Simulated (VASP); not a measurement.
# CaAs2Pd2 (I4/mmm) in VASP: relaxation of shape and atoms at fixed volume with PBEsol

Aim: the relaxation of shape and atoms at fixed volume of CaAs2Pd2 with PBEsol.

Everything below comes from runs of VASP 6.6.1. Logs are shortened: lines on timing, memory, paths and dates and some standing lists are left out, and cuts for length are marked.

## (1) The cell of the first run

Symmetry: I4/mmm, No. 139, tetragonal system. Conventional cell: a = 4.431 Å, b = 4.431 Å, c = 10.382 Å, α = 90.00°, β = 90.00°, γ = 90.00°. Within 4.5 Å of Ca (site symmetry 4/mmm) lie 10 As at 3.39 to 3.90 Å and 8 Pd at 3.41 Å and 4 Ca at 4.43 Å. As (site symmetry 4mm) has 1 As at 2.57 Å and 4 Pd at 2.57 Å and 4 Ca at 3.39 Å within 3.4 Å. Within 3.5 Å of Pd (site symmetry -4m2) lie 4 As at 2.57 Å and 4 Pd at 3.13 Å and 4 Ca at 3.41 Å.

## (2) Relaxation of shape and atoms at fixed volume, PBEsol (20.38 Å³/atom)

File INCAR:

```
PREC = Accurate
ENCUT = 600
EDIFF = 1E-6
ISMEAR = 0
SIGMA = 0.1
LREAL = False
LASPH = True
NELM = 60
ALGO = Fast
ISIF = 4
LWAVE = False
LCHARG = False
GGA = PS
IBRION = 2
NSW = 50
EDIFFG = -0.01
```

File KPOINTS:

```
Automatic mesh
0
Gamma
  12 12 12
```

File POSCAR:

```
CaAs2Pd2
1.0
   -2.2154778222      2.2154778222      5.1912207396
    2.2154778222     -2.2154778222      5.1912207396
    2.2154778222      2.2154778222     -5.1912207396
Ca As Pd
1 2 2
Direct
    0.0000000000      0.0000000000      0.0000000000
    0.3760821818      0.3760821818      0.0000000000
    0.6239178182      0.6239178182      0.0000000000
    0.7500000000      0.2500000000      0.5000000000
    0.2500000000      0.7500000000      0.5000000000
```

Potentials or basis: VASP PAW PBE potentials, release 64 (Ca_sv, As, Pd).

The run is started by

```console
cat potpaw_PBE.64/Ca_sv/POTCAR potpaw_PBE.64/As/POTCAR potpaw_PBE.64/Pd/POTCAR > POTCAR
mpirun -np 1 vasp_std > vasp.out
```

OUTCAR:

```text
PREC = Accurate
   ENCUT = 600
   EDIFF = 1E-6
   ISMEAR = 0
   LREAL = False
   LASPH = True
   NELM = 60
   ISIF = 4
   GGA = PS
   IBRION = 2
   NSW = 50
   EDIFFG = -0.01

 ion  position               nearest neighbor table
   1  0.000  0.000  0.000-
   2  0.376  0.376  0.000-   3 2.57   4 2.57   5 2.57   5 2.57   4 2.57
   3  0.624  0.624  0.000-   2 2.57   4 2.57   5 2.57   4 2.57   5 2.57
   4  0.750  0.250  0.500-   2 2.57   3 2.57   2 2.57   3 2.57   5 3.13   5 3.13   5 3.13   5 3.13

   5  0.250  0.750  0.500-   2 2.57   3 2.57   2 2.57   3 2.57   4 3.13   4 3.13   4 3.13   4 3.13

  LATTYP: Found a body centered tetragonal cell.
 ALAT       =     4.4309556444
 C/A-ratio  =     2.3431607789

  Lattice vectors:

 A1 = (  -2.2154778222,   2.2154778222,   5.1912207396)
 A2 = (   2.2154778222,  -2.2154778222,   5.1912207396)
 A3 = (   2.2154778222,   2.2154778222,  -5.1912207396)

Analysis of symmetry for initial positions (statically):
=====================================================================
 Subroutine PRICEL returns:
 Original cell was already a primitive cell.

 Routine SETGRP: Setting up the symmetry group for a
 body centered tetragonal supercell.

 Subroutine GETGRP returns: Found 16 space group operations
 (whereof 16 operations were pure point group operations)
 out of a pool of 16 trial point group operations.

The static configuration has the point symmetry D_4h.

Analysis of symmetry for dynamics (positions and initial velocities):
=====================================================================
 Subroutine PRICEL returns:
 Original cell was already a primitive cell.

 Routine SETGRP: Setting up the symmetry group for a
 body centered tetragonal supercell.

 Subroutine GETGRP returns: Found 16 space group operations
 (whereof 16 operations were pure point group operations)
 out of a pool of 16 trial point group operations.

The dynamic configuration has the point symmetry D_4h.

 Subroutine INISYM returns: Found 16 space group operations
 (whereof 16 operations are pure point group operations),
 and found     1 'primitive' translations

----------------------------------------------------------------------------------------

                                     Primitive cell

  volume of cell :     101.9211

  direct lattice vectors                    reciprocal lattice vectors
    -2.215477822  2.215477822  5.191220740     0.000000000  0.225684949  0.096316459
     2.215477822 -2.215477822  5.191220740     0.225684949  0.000000000  0.096316459
     2.215477822  2.215477822 -5.191220740     0.225684949  0.225684949  0.000000000

  length of vectors
     6.063452542  6.063452542  6.063452542     0.245378395  0.245378395  0.319166716

  position of ions in fractional coordinates (direct lattice)
     0.000000000  0.000000000  0.000000000
     0.376082182  0.376082182  0.000000000
     0.623917818  0.623917818  0.000000000
     0.750000000  0.250000000  0.500000000
     0.250000000  0.750000000  0.500000000

  ion indices of the primitive-cell ions
   primitive index   ion index
                 1           1
                 2           2
                 3           3
                 4           4
                 5           5

----------------------------------------------------------------------------------------

 KPOINTS: Automatic mesh

Automatic generation of k-mesh.
 Grid dimensions read from file:
 generate k-points for:   12   12   12

 Generating k-lattice:

  Cartesian coordinates                     Fractional coordinates (reciprocal lattice)
     0.000000000  0.018807079  0.008026372     0.083333333  0.000000000  0.000000000
     0.018807079  0.000000000  0.008026372     0.000000000  0.083333333  0.000000000
     0.018807079  0.018807079  0.000000000     0.000000000  0.000000000  0.083333333

  Length of vectors
     0.020448200  0.020448200  0.026597226

  Shift w.r.t. Gamma in fractional coordinates (k-lattice)
     0.000000000  0.000000000  0.000000000

 Subroutine IBZKPT returns following result:
 ===========================================

 Found    163 irreducible k-points:

 Following reciprocal coordinates:
            Coordinates               Weight
  0.000000  0.000000  0.000000      1.000000
  0.083333  0.000000  0.000000      8.000000
  0.166667 -0.000000  0.000000      8.000000
  0.250000 -0.000000  0.000000      8.000000
  0.333333 -0.000000  0.000000      8.000000
  0.416667 -0.000000  0.000000      8.000000
[... 16 lines left out ...]
  0.500000  0.166667  0.000000     16.000000
 -0.416667  0.166667 -0.000000     16.000000
 [... further k-points ...]
   k-points           NKPTS =    163   k-points in BZ     NKDIM =    163   number of bands    NBANDS=     24
   number of dos      NEDOS =    301   number of ions     NIONS =      5
   total plane-waves  NPLWV = 110592
   dimension x,y,z NGX =    48 NGY =   48 NGZ =   48
   dimension x,y,z NGXF=    96 NGYF=   96 NGZF=   96
   ions per type =               1   2   2
   NGX,Y,Z   is equivalent  to a cutoff of  13.16, 13.16, 13.16 a.u.
   NGXF,Y,Z  is equivalent  to a cutoff of  26.32, 26.32, 26.32 a.u.
 SYSTEM =  unknown system
   PREC   = accura    normal or accurate (medium, high low for compatibility)
   ISTART =      0    job   : 0-new  1-cont  2-samecut
   ICHARG =      2    charge: 1-file 2-atom 10-const
   ISPIN  =      1    spin polarized calculation?
   LNONCOLLINEAR =      F non collinear calculations
   LSORBIT =      F    spin-orbit coupling
   LASPH  =      T    aspherical Exc in radial PAW
   ENCUT  =  600.0 eV  44.10 Ry    6.64 a.u.  12.11 12.11 12.11*2*pi/ulx,y,z
   NELM   =     60;   NELMIN=  2; NELMDL= -5     # of ELM steps
   EDIFF  = 0.1E-05   stopping-criterion for ELM
   LREAL  =      F    real-space projection
   EDIFFG = -.1E-01   stopping-criterion for IOM
   NSW    =     50    number of steps for IOM
   IBRION =      2    ionic relax: 0-MD 1-quasi-New 2-CG
   NFREE  =      1    steps in history (QN), initial steepest desc. (CG)
   ISIF   =      4    stress and relaxation
   ISYM   =      2    0-nonsym 1-usesym 2-fastsym
   POTIM  = 0.5000    time-step for ionic-motion
   TEBEG  =    0.0;   TEEND  =   0.0 temperature during run
   PSTRESS=    0.0 pullay stress
   NELECT =      40.0000    total number of electrons
   NUPDOWN=      -1.0000    fix difference up-down
   EMIN   =  10.00;   EMAX   =-10.00  energy-range for DOS
   EFERMI =   0.00;   METHOD = LEGACY
   ISMEAR =     0;   SIGMA  =   0.10  broadening in eV -4-tet -1-fermi 0-gaus
   EFERMI_NEDOS =   21; number of points for ismear=-14 and -15
   IALGO  =     68    algorithm
   IMIX   =      4    mixing-type and parameters
     AMIX     =   0.40;   BMIX     =  1.00
     AMIX_MAG =   1.60;   BMIX_MAG =  1.00
  volume/ion in A,a.u.               =      20.38       137.56
  Fermi-wavevector in a.u.,A,eV,Ry     =   1.198598  2.265021 19.546621  1.436636
  Thomas-Fermi vector in A             =   2.334482
   LORBIT       =      0    0 simple, 1 ext, 2 COOP (PROOUT), +10 PAW based schemes
   GGA     = PS    functional components
   LHFCALC =     F    Hartree Fock is set to
   AEXX    =    0.0000 exact exchange contribution
   IVDW    =     0    specifies the selected vdW correction
   LEPSILON=     F    determine dielectric tensor
   LRPA    =     F    only Hartree local field effects (RPA)
 conjugate gradient relaxation of ions
 non-spin polarized calculation
 RMM-DIIS sequential band-by-band and
 Gauss-broadening in eV      SIGMA  =   0.10
  energy-cutoff  :      600.00
  volume of cell :      101.92
 maximum number of plane-waves:      3422
   NGX = 25   NGY = 25   NGZ = 25

--------------------------------------- Ionic step        1  -------------------------------------------

 number of electron      40.0000001 magnetization

 Free energy of the ion-electron system (eV)
  ---------------------------------------------------
  ext. energy  EPLUGINS =         0.00000000
  ---------------------------------------------------
  free energy    TOTEN  =       -27.87694333 eV

  energy without entropy =      -27.86753817  energy(sigma->0) =      -27.87224075

------------------------ aborting loop because EDIFF is reached ----------------------------------------

  FORCE on cell =-STRESS in cart. coord.  units (eV):
  Direction    XX          YY          ZZ          XY          YZ          ZX
  --------------------------------------------------------------------------------------
  -------------------------------------------------------------------------------------
  Total       -4.8721865     -4.8721865     -4.7265499      0.0000000      0.0000000     -0.0000000
  in kB      -76.5896675    -76.5896675    -74.3002935      0.0000000      0.0000000     -0.0000000
  external PRESSURE =     -75.8265429 kB  Pullay stress =       0.0000000 kB
[... 180 lines left out ...]
  energy  without entropy=      -27.8714547439  energy(sigma->0) =      -27.87625589

--------------------------------------- Ionic step        6  -------------------------------------------

 number of electron      40.0000001 magnetization

 Free energy of the ion-electron system (eV)
  ---------------------------------------------------
  ext. energy  EPLUGINS =         0.00000000
  ---------------------------------------------------
  free energy    TOTEN  =       -27.88132048 eV

  energy without entropy =      -27.87168648  energy(sigma->0) =      -27.87650348

 E-fermi :   6.0878     XC(G=0): -10.7304

 val. band max:        6.0859298906   @ k =  -0.1667   0.1667   0.1667
 cond. band min:       6.0905313865   @ k =   0.0833   0.0833   0.0833
 fundamental gap:      0.0046014960
 Fermi energy:         6.0877852203

 k-point     1 :       0.0000    0.0000    0.0000
  band No.  band energies     occupation
      1     -35.1443      2.00000
      2     -16.2250      2.00000
      3     -16.2250      2.00000
      4     -16.2021      2.00000
      5      -6.5773      2.00000
      6      -4.2769      2.00000
[... 637 lines left out ...]
     23       8.9804      0.00000
     24       9.3233      0.00000

 [... further k-points ...]

------------------------ aborting loop because EDIFF is reached ----------------------------------------

  FORCE on cell =-STRESS in cart. coord.  units (eV):
  Direction    XX          YY          ZZ          XY          YZ          ZX
  --------------------------------------------------------------------------------------
  -------------------------------------------------------------------------------------
  Total       -4.5814812     -4.5814812     -4.6106973      0.0000000      0.0000000      0.0000000
  in kB      -72.0198464    -72.0198464    -72.4791171      0.0000000      0.0000000      0.0000000
  external PRESSURE =     -72.1729367 kB  Pullay stress =       0.0000000 kB
[... 20 lines left out ...]
  FREE ENERGIE OF THE ION-ELECTRON SYSTEM (eV)
  ---------------------------------------------------
  free  energy   TOTEN  =       -27.8813204787 eV

  energy  without entropy=      -27.8716864835  energy(sigma->0) =      -27.87650348

 reached required accuracy - stopping structural energy minimisation
```

Wall time 65 min (1 thread of Intel Xeon 8259CL, shared host); peak memory 0.75 GiB.

What came out:

| Quantity | Value |
| --- | --- |
| Free energy | -27.8813 eV |
| Energy gained by relaxing | 0.9 meV/atom |
| Ionic steps | 6 |
| Pressure after relaxing | -7.2 GPa |
| Band gap on the k mesh | zero (bands 20 and 21 overlap by 2.14 eV) |

The path:
```tsv
step	energy change (eV)	largest force (eV/Å)	pressure (GPa)	volume (Å³)
1	0.0000	0.2020	-7.58	101.92
2	-0.0030	0.0982	-7.40	101.92
3	-0.0038	0.0060	-7.24	101.92
4	-0.0038	0.0106	-7.25	101.92
5	-0.0041	0.0068	-7.23	101.92
6	-0.0044	0.0012	-7.22	101.92
```

Final structure:
```yaml
crystal:
  lattice:
    - [-2.21832, 2.21832, 5.17793]
    - [2.21832, -2.21832, 5.17793]
    - [2.21832, 2.21832, -5.17793]
  atoms:
    - { symbol: Ca, position: [0.00000, 0.00000, 0.00000] }
    - { symbol: As, position: [0.37388, 0.37388, 0.00000] }
    - { symbol: As, position: [0.62612, 0.62612, 0.00000] }
    - { symbol: Pd, position: [0.75000, 0.25000, 0.50000] }
    - { symbol: Pd, position: [0.25000, 0.75000, 0.50000] }
```

Caveat: the PAW data sets were made with another functional, which shifts forces and pressure a little.
